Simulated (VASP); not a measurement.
# CuSe2 (Pnnm) in VASP: a series of runs

Runs on CuSe2. Level: PBEsol. Tasks: single point.

All numbers are computed with VASP 6.6.1; they aren't measurements. Logs are shortened: lines on timing, memory, paths and dates and some standing lists are left out, and cuts for length are marked.

## Step 1: The cell of the first run

Symmetry: Pnnm, No. 58, orthorhombic system. The conventional cell has a = 4.909 Å, b = 5.986 Å, c = 3.610 Å, α = 90.00°, β = 90.00°, γ = 90.00°. Cu (site symmetry 2/m) has 6 Se at 2.46 to 2.47 Å within 3.2 Å. Se (site symmetry m) has 1 Se at 2.35 Å and 3 Cu at 2.46 to 2.47 Å within 3.1 Å.

## Step 2: Single point, PBEsol (volume scaled by 0.94, then relaxed in part)

The input, INCAR:

```
ALGO = Normal
EDIFF = 1E-6
ENCUT = 520
GGA = PS
ISIF = 2
ISMEAR = 0
LASPH = True
LCHARG = False
LREAL = False
LWAVE = False
NBANDS = 32
NELM = 100
PREC = Accurate
SIGMA = 0.1
```

The input, KPOINTS:

```
k-points
0
Gamma
  8 6 10
```

The input, POSCAR:

```
CuSe2
1.0
    4.9085025711      0.0000000000      0.0000000000
    0.0000000000      5.9859904816      0.0000000000
    0.0000000000      0.0000000000      3.6096702880
Cu Se
2 4
Direct
    0.0000000000      0.0000000000      0.0000000000
    0.5000000000      0.5000000000      0.5000000000
    0.1889557559      0.3799997678      0.0000000000
    0.8110442441      0.6200002322      0.0000000000
    0.6889557559      0.1200002322      0.5000000000
    0.3110442441      0.8799997678      0.5000000000
```

Potentials or basis: VASP PAW PBE potentials, release 64 (Cu, Se).

Run with:

```console
> cat potpaw_PBE.64/Cu/POTCAR potpaw_PBE.64/Se/POTCAR > POTCAR
> mpirun -np 1 vasp_std > vasp.out
```

OUTCAR:

```text
EDIFF = 1E-6
   ENCUT = 520
   GGA = PS
   ISIF = 2
   ISMEAR = 0
   LASPH = True
   LREAL = False
   NELM = 100
   PREC = Accurate

 ion  position               nearest neighbor table
   1  0.000  0.000  0.000-   3 2.46   4 2.46   5 2.47   6 2.47   5 2.47   6 2.47
   2  0.500  0.500  0.500-   5 2.46   6 2.46   3 2.47   4 2.47   3 2.47   4 2.47
   3  0.189  0.380  0.000-   4 2.35   1 2.46   2 2.47   2 2.47
   4  0.811  0.620  0.000-   3 2.35   1 2.46   2 2.47   2 2.47
   5  0.689  0.120  0.500-   6 2.35   2 2.46   1 2.47   1 2.47
   6  0.311  0.880  0.500-   5 2.35   2 2.46   1 2.47   1 2.47

  LATTYP: Found a simple orthorhombic cell.
 ALAT       =     3.6096702880
 B/A-ratio  =     1.3598201995
 C/A-ratio  =     1.6583205678

  Lattice vectors:

 A1 = (   0.0000000000,   0.0000000000,   3.6096702880)
 A2 = (   4.9085025711,   0.0000000000,   0.0000000000)
 A3 = (   0.0000000000,   5.9859904816,   0.0000000000)

Analysis of symmetry for initial positions (statically):
=====================================================================
 Subroutine PRICEL returns:
 Original cell was already a primitive cell.

 Routine SETGRP: Setting up the symmetry group for a
 simple orthorhombic supercell.

 Subroutine GETGRP returns: Found  8 space group operations
 (whereof  4 operations were pure point group operations)
 out of a pool of  8 trial point group operations.

The static configuration has the point symmetry C_2h.
 The point group associated with its full space group is D_2h.

Analysis of symmetry for dynamics (positions and initial velocities):
=====================================================================
 Subroutine PRICEL returns:
 Original cell was already a primitive cell.

 Routine SETGRP: Setting up the symmetry group for a
 simple orthorhombic supercell.

 Subroutine GETGRP returns: Found  8 space group operations
 (whereof  4 operations were pure point group operations)
 out of a pool of  8 trial point group operations.

The dynamic configuration has the point symmetry C_2h.
 The point group associated with its full space group is D_2h.

 Subroutine INISYM returns: Found  8 space group operations
 (whereof  4 operations are pure point group operations),
 and found     1 'primitive' translations

----------------------------------------------------------------------------------------

                                     Primitive cell

  volume of cell :     106.0602

  direct lattice vectors                    reciprocal lattice vectors
     4.908502571  0.000000000  0.000000000     0.203728120  0.000000000  0.000000000
     0.000000000  5.985990482  0.000000000     0.000000000  0.167056731  0.000000000
     0.000000000  0.000000000  3.609670288     0.000000000  0.000000000  0.277033613

  length of vectors
     4.908502571  5.985990482  3.609670288     0.203728120  0.167056731  0.277033613

  position of ions in fractional coordinates (direct lattice)
     0.000000000  0.000000000  0.000000000
     0.500000000  0.500000000  0.500000000
     0.188955756  0.379999768  0.000000000
     0.811044244  0.620000232  0.000000000
     0.688955756  0.120000232  0.500000000
     0.311044244  0.879999768  0.500000000

  ion indices of the primitive-cell ions
   primitive index   ion index
                 1           1
                 2           2
                 3           3
                 4           4
                 5           5
                 6           6

----------------------------------------------------------------------------------------

 KPOINTS: k-points

Automatic generation of k-mesh.
 Grid dimensions read from file:
 generate k-points for:    8    6   10

 Generating k-lattice:

  Cartesian coordinates                     Fractional coordinates (reciprocal lattice)
     0.025466015  0.000000000  0.000000000     0.125000000  0.000000000  0.000000000
     0.000000000  0.027842788  0.000000000     0.000000000  0.166666667  0.000000000
     0.000000000  0.000000000  0.027703361     0.000000000  0.000000000  0.100000000

  Length of vectors
     0.025466015  0.027842788  0.027703361

  Shift w.r.t. Gamma in fractional coordinates (k-lattice)
     0.000000000  0.000000000  0.000000000

 Subroutine IBZKPT returns following result:
 ===========================================

 Found    120 irreducible k-points:

 Following reciprocal coordinates:
            Coordinates               Weight
  0.000000  0.000000  0.000000      1.000000
  0.125000  0.000000  0.000000      2.000000
  0.250000  0.000000  0.000000      2.000000
  0.375000  0.000000  0.000000      2.000000
  0.500000  0.000000  0.000000      1.000000
  0.000000  0.166667  0.000000      2.000000
[... 16 lines left out ...]
  0.250000  0.000000  0.100000      4.000000
  0.375000  0.000000  0.100000      4.000000
 [... further k-points ...]
   k-points           NKPTS =    120   k-points in BZ     NKDIM =    120   number of bands    NBANDS=     32
[... 36 lines left out ...]
     AMIX     =   0.40;   BMIX     =  1.00
     AMIX_MAG =   1.60;   BMIX_MAG =  1.00
  volume/ion in A,a.u.               =      17.68       119.29
  Fermi-wavevector in a.u.,A,eV,Ry     =   1.239205  2.341758 20.893510  1.535630
  Thomas-Fermi vector in A             =   2.373698
   LORBIT       =      0    0 simple, 1 ext, 2 COOP (PROOUT), +10 PAW based schemes
   GGA     = PS    functional components
   LHFCALC =     F    Hartree Fock is set to
   AEXX    =    0.0000 exact exchange contribution
   IVDW    =     0    specifies the selected vdW correction
   LEPSILON=     F    determine dielectric tensor
   LRPA    =     F    only Hartree local field effects (RPA)
 non-spin polarized calculation
 Gauss-broadening in eV      SIGMA  =   0.10
  energy-cutoff  :      520.00
  volume of cell :      106.06
 maximum number of plane-waves:      2884
 NGX is ok and might be reduce to    40
   NGX = 19   NGY = 23   NGZ = 13

 number of electron      46.0000020 magnetization

 Free energy of the ion-electron system (eV)
  ---------------------------------------------------
  ext. energy  EPLUGINS =         0.00000000
  ---------------------------------------------------
  free energy    TOTEN  =       -24.59861154 eV

  energy without entropy =      -24.58694213  energy(sigma->0) =      -24.59277683

 E-fermi :   6.0578     XC(G=0): -10.9720

 val. band max:        6.0294426846   @ k =   0.3750   0.1667   0.4000
 cond. band min:       6.0579638287   @ k =   0.3750   0.0000   0.4000
 fundamental gap:      0.0285211441
 Fermi energy:         6.0577858680

 k-point     1 :       0.0000    0.0000    0.0000
  band No.  band energies     occupation
      1     -10.2778      2.00000
      2      -8.6206      2.00000
      3      -6.6187      2.00000
      4      -6.1376      2.00000
      5      -1.0716      2.00000
      6       0.1863      2.00000
[... 24 lines left out ...]
     31      12.4478      0.00000
     32      13.5152      0.00000

 k-point     2 :       0.1250    0.0000    0.0000
  band No.  band energies     occupation
      1     -10.2072      2.00000
      2      -8.6312      2.00000
      3      -6.6360      2.00000
      4      -6.3118      2.00000
      5      -0.7280      2.00000
      6      -0.2157      2.00000
[... 24 lines left out ...]
     31      12.7662      0.00000
     32      13.3738      0.00000

 k-point     3 :       0.2500    0.0000    0.0000
  band No.  band energies     occupation
      1     -10.0012      2.00000
      2      -8.7041      2.00000
      3      -6.6927      2.00000
      4      -6.6528      2.00000
      5      -0.8513      2.00000
      6      -0.4959      2.00000
[... 24 lines left out ...]
     31      13.2332      0.00000
     32      13.3077      0.00000

 k-point     4 :       0.3750    0.0000    0.0000
  band No.  band energies     occupation
      1      -9.6799      2.00000
      2      -8.9261      2.00000
      3      -6.8712      2.00000
      4      -6.7882      2.00000
      5      -1.1846      2.00000
      6      -0.9369      2.00000
[... 654 lines left out ...]
     31      12.6859      0.00000
     32      13.4928      0.00000

 k-point    23 :       0.2500    0.0000    0.1000
  band No.  band energies     occupation
      1      -9.9382      2.00000
      2      -8.6882      2.00000
      3      -6.6538      2.00000
      4      -6.6100      2.00000
      5      -0.7993      2.00000
      6      -0.4310      2.00000
[... 24 lines left out ...]
     31      13.2417      0.00000
     32      13.2886      0.00000

 k-point    24 :       0.3750    0.0000    0.1000
  band No.  band energies     occupation
      1      -9.6242      2.00000
      2      -8.8976      2.00000
      3      -6.8276      2.00000
      4      -6.7513      2.00000
      5      -1.1120      2.00000
      6      -0.8545      2.00000
[... 24 lines left out ...]
     31      12.9548      0.00000
     32      13.0307      0.00000

 [... further k-points ...]
[... 5 lines left out ...]
  --------------------------------------------------------------------------------------
  -------------------------------------------------------------------------------------
  Total        4.0249466      3.9601910      3.9541679      0.0000000      0.0000000      0.0000000
  in kB       60.8020370     59.8238191     59.7328331      0.0000000      0.0000000      0.0000000
  external PRESSURE =      60.1195631 kB  Pullay stress =       0.0000000 kB

 VOLUME and BASIS-vectors are now :
 -----------------------------------------------------------------------------
  energy-cutoff  :      520.00
  volume of cell :      106.06
      direct lattice vectors                 reciprocal lattice vectors
     4.908502571  0.000000000  0.000000000     0.203728120  0.000000000  0.000000000
     0.000000000  5.985990482  0.000000000     0.000000000  0.167056731  0.000000000
     0.000000000  0.000000000  3.609670288     0.000000000  0.000000000  0.277033613

 POSITION                                       TOTAL-FORCE (eV/Angst)
 -----------------------------------------------------------------------------------
      0.00000      0.00000      0.00000         0.000000      0.000000     -0.000000
      2.45425      2.99300      1.80484         0.000000      0.000000     -0.000000
      0.92749      2.27467      0.00000        -0.001952     -0.016995      0.000000
      3.98101      3.71132      0.00000         0.001952      0.016995     -0.000000
      3.38174      0.71832      1.80484        -0.001952      0.016995      0.000000
      1.52676      5.26767      1.80484         0.001952     -0.016995      0.000000
 -----------------------------------------------------------------------------------
    total drift:                                0.000000      0.000000     -0.000000

  FREE ENERGIE OF THE ION-ELECTRON SYSTEM (eV)
  ---------------------------------------------------
  free  energy   TOTEN  =       -24.5986115356 eV

  energy  without entropy=      -24.5869421325  energy(sigma->0) =      -24.59277683
```

It took 9.8 min on 1 thread of Oxide Virtual Turin-like, shared host; peak memory 0.42 GiB.

Results:

```
Free energy            : -24.5986 eV
Pressure               : 6.0 GPa
Largest force          : 0.017 eV/Å
Band gap on the k mesh : zero (band 23 reaches 7.07 eV, above the bottom of band 24 at 5.07 eV)
```

Forces on the atoms (eV/Å):
```
Cu   0.000  0.000  0.000
Cu   0.000  0.000  0.000
Se  -0.002 -0.017  0.000
Se   0.002  0.017  0.000
Se  -0.002  0.017  0.000
Se   0.002 -0.017  0.000
```

Stress tensor (GPa, compression positive):
```
6.08 0.00 0.00
0.00 5.98 0.00
0.00 0.00 5.97
```

Levels at points of the mesh, in eV from the Fermi level:
```csv
k point,band 19,band 20,band 21,band 22,band 23,band 24,band 25,band 26,band 27,band 28
"(0.00, 0.00, 0.00)",-2.95,-1.84,-1.51,0.89,0.95,1.27,1.64,2.78,3.56,4.50
"(0.50, 0.00, 0.00)",-1.38,-1.38,-0.10,-0.10,0.13,0.13,1.15,1.15,3.99,3.99
"(0.00, 0.50, 0.00)",-2.34,-2.34,-1.10,-1.10,1.02,1.02,1.14,1.14,4.75,4.75
"(0.50, 0.50, 0.00)",-1.76,-1.76,-1.16,-1.16,-0.59,-0.59,2.15,2.15,4.31,4.31
"(0.00, 0.00, 0.50)",-2.68,-2.68,-1.37,-1.37,-0.99,-0.99,1.14,1.14,3.37,3.37
"(0.50, 0.00, 0.50)",-2.94,-2.94,-1.74,-1.74,1.01,1.01,1.93,1.93,5.96,5.96
"(0.00, 0.50, 0.50)",-2.84,-2.84,-2.41,-2.41,-0.61,-0.61,1.86,1.86,3.85,3.85
"(0.50, 0.50, 0.50)",-2.78,-2.78,-0.55,-0.55,-0.08,-0.08,0.90,0.90,4.79,4.79
```

Caveat: the cell differs from its parent crystal (volume scaled by 0.94, then relaxed in part); the PAW data sets were made with another functional, which shifts forces and pressure a little.

## Step 3: Single point, PBEsol (volume scaled by 0.97, then relaxed in part)

The input, INCAR:

```
SYSTEM = CuSe2
PREC     = Accurate       ! precision mode
ENCUT    = 520            ! plane-wave cutoff, eV
EDIFF    = 1E-6           ! SCF threshold, eV
ISMEAR   = 0              ! smearing method
SIGMA    = 0.1            ! smearing width, eV
LREAL    = .False.        ! projectors in reciprocal space
LASPH    = .True.         ! aspherical terms in the spheres
NELM     = 60             ! most SCF steps
ALGO     = Normal         ! electronic algorithm
ISIF     = 2              ! what is computed and relaxed
LWAVE    = .False.        ! write WAVECAR
LCHARG   = .True.         ! write CHGCAR
GGA      = PS             ! functional
LELF     = .True.         ! ELF
LVHAR    = .True.       
NBANDS   = 32             ! bands
```

The input, KPOINTS:

```
Automatic mesh
0
Gamma
  8 6 10
  0 0 0
```

The input, POSCAR:

```
CuSe2
1.0
    4.9428386553      0.0000000000      0.0000000000
    0.0000000000      6.0414505736      0.0000000000
    0.0000000000      0.0000000000      3.6650406758
Cu Se
2 4
Direct
    0.0000000000      0.0000000000      0.0000000000
    0.5000000000      0.5000000000      0.5000000000
    0.1891249040      0.3814935223      0.0000000000
    0.8108750960      0.6185064777      0.0000000000
    0.6891249040      0.1185064777      0.5000000000
    0.3108750960      0.8814935223      0.5000000000
```

Potentials or basis: VASP PAW PBE potentials, release 64 (Cu, Se).

Run with:

```console
> cat potpaw_PBE.64/Cu/POTCAR potpaw_PBE.64/Se/POTCAR > POTCAR
> mpirun -np 1 vasp_std > vasp.out
```

Wall time 9.2 min (1 thread of Oxide Virtual Turin-like, shared host); peak memory 0.43 GiB.

The run converged. Its results:

| Quantity | Value |
| --- | --- |
| Free energy | -24.6926 eV |
| Pressure | 2.9 GPa |
| Largest force | 0.016 eV/Å |
| Band gap on the k mesh | zero (band 23 reaches 6.71 eV, above the bottom of band 24 at 4.72 eV) |

Forces on the atoms (eV/Å):
```
Cu   0.000  0.000  0.000
Cu   0.000  0.000  0.000
Se  -0.002 -0.016  0.000
Se   0.002  0.016  0.000
Se  -0.002  0.016  0.000
Se   0.002 -0.016  0.000
```

Stress tensor (GPa, compression positive):
```
2.92 0.00 0.00
0.00 2.84 0.00
0.00 0.00 2.84
```

Levels at points of the mesh, in eV from the Fermi level:
| k point | band 20 | band 21 | band 22 | band 23 | band 24 | band 25 | band 26 | band 27 |
| --- | --- | --- | --- | --- | --- | --- | --- | --- |
| (0.00, 0.00, 0.00) | -1.79 | -1.55 | 0.85 | 0.90 | 1.21 | 1.63 | 2.73 | 3.56 |
| (0.50, 0.00, 0.00) | -1.36 | -0.15 | -0.15 | 0.09 | 0.09 | 1.16 | 1.16 | 3.90 |
| (0.00, 0.50, 0.00) | -2.30 | -1.10 | -1.10 | 1.04 | 1.04 | 1.08 | 1.08 | 4.71 |
| (0.50, 0.50, 0.00) | -1.65 | -1.16 | -1.16 | -0.61 | -0.61 | 2.15 | 2.15 | 4.29 |
| (0.00, 0.00, 0.50) | -2.54 | -1.35 | -1.35 | -0.95 | -0.95 | 1.21 | 1.21 | 3.38 |
| (0.50, 0.00, 0.50) | -2.82 | -1.69 | -1.69 | 0.97 | 0.97 | 1.91 | 1.91 | 5.85 |
| (0.00, 0.50, 0.50) | -2.71 | -2.34 | -2.34 | -0.58 | -0.58 | 1.85 | 1.85 | 3.82 |
| (0.50, 0.50, 0.50) | -2.67 | -0.56 | -0.56 | -0.09 | -0.09 | 0.94 | 0.94 | 4.74 |

Caveat: the cell differs from its parent crystal (volume scaled by 0.97, then relaxed in part); the PAW data sets were made with another functional, which shifts forces and pressure a little.

## Step 4: Single point, PBEsol

This run uses another cell than the first one, of 18.81 Å³/atom, 1.064 times its volume.

The input, INCAR:

```
ALGO = Normal
EDIFF = 1E-7
ENCUT = 520
GGA = PS
ISIF = 2
ISMEAR = 0
LASPH = True
LCHARG = True
LELF = True
LREAL = False
LVHAR = True
LWAVE = False
NBANDS = 32
NELM = 100
PREC = Accurate
SIGMA = 0.1
```

The input, KPOINTS:

```
k-points
0
Gamma
  8 6 10
```

The input, POSCAR:

```
CuSe2
1.0
    4.9765875669      0.0000000000      0.0000000000
    0.0000000000      6.0966451591      0.0000000000
    0.0000000000      0.0000000000      3.7187943029
Cu Se
2 4
Direct
    0.0000000000      0.0000000000      0.0000000000
    0.5000000000      0.5000000000      0.5000000000
    0.1891510687      0.3829345480      0.0000000000
    0.8108489313      0.6170654520      0.0000000000
    0.6891510687      0.1170654520      0.5000000000
    0.3108489313      0.8829345480      0.5000000000
```

Run with:

```console
> cat potpaw_PBE.64/Cu/POTCAR potpaw_PBE.64/Se/POTCAR > POTCAR
> mpirun -np 1 vasp_std > vasp.out
```

It took 11 min on 1 thread of Oxide Virtual Turin-like, shared host; peak memory 0.44 GiB.

The run converged. Its results:

```yaml
Free_energy: -24.7257 eV
Pressure: 0.3 GPa
Largest_force: 0.012 eV/Å
Band_gap_on_the_k_mesh: zero (band 23 reaches 6.33 eV, above the bottom of band 24 at 4.39 eV)
```

Forces on the atoms (eV/Å):
```
Cu   0.000  0.000  0.000
Cu   0.000  0.000  0.000
Se  -0.002 -0.012  0.000
Se   0.002  0.012  0.000
Se  -0.002  0.012  0.000
Se   0.002 -0.012  0.000
```

Stress tensor (GPa, compression positive):
```
0.35 0.00 0.00
0.00 0.29 0.00
0.00 0.00 0.26
```

Levels at points of the mesh, in eV from the Fermi level:
```tsv
k point	band 21	band 22	band 23	band 24	band 25	band 26
(0.00, 0.00, 0.00)	-1.58	0.81	0.85	1.15	1.63	2.69
(0.50, 0.00, 0.00)	-0.19	-0.19	0.07	0.07	1.17	1.17
(0.00, 0.50, 0.00)	-1.10	-1.10	1.03	1.03	1.07	1.07
(0.50, 0.50, 0.00)	-1.14	-1.14	-0.62	-0.62	2.15	2.15
(0.00, 0.00, 0.50)	-1.33	-1.33	-0.91	-0.91	1.28	1.28
(0.50, 0.00, 0.50)	-1.65	-1.65	0.94	0.94	1.90	1.90
(0.00, 0.50, 0.50)	-2.28	-2.28	-0.56	-0.56	1.86	1.86
(0.50, 0.50, 0.50)	-0.57	-0.57	-0.09	-0.09	0.98	0.98
```

Caveat: the PAW data sets were made with another functional, which shifts forces and pressure a little. With open d or f shells a metallic result of PBEsol can be an artefact of self-interaction; +U or a hybrid may open a gap.

## Step 5: Overview

```tsv
cell	gap on the mesh (eV)	pressure (GPa)	largest force (eV/Å)
a = 4.909, b = 5.986, c = 3.610 Å, 6 atoms	none	6.0	0.02
a = 4.943, b = 6.041, c = 3.665 Å, 6 atoms	none	2.9	0.02
a = 4.977, b = 6.097, c = 3.719 Å, 6 atoms	none	0.3	0.01
```

Alike in all rows: task single point; level PBEsol; potentials or basis VASP PAW PBE potentials, release 64 (Cu, Se); no spin polarisation; k mesh 8 × 6 × 10; cutoff (eV) 520; smearing gaussian 0.1 eV.

Caveats: the PAW data sets were made with another functional, which shifts forces and pressure a little.

Absolute energies hang on the potentials; compare differences alone.
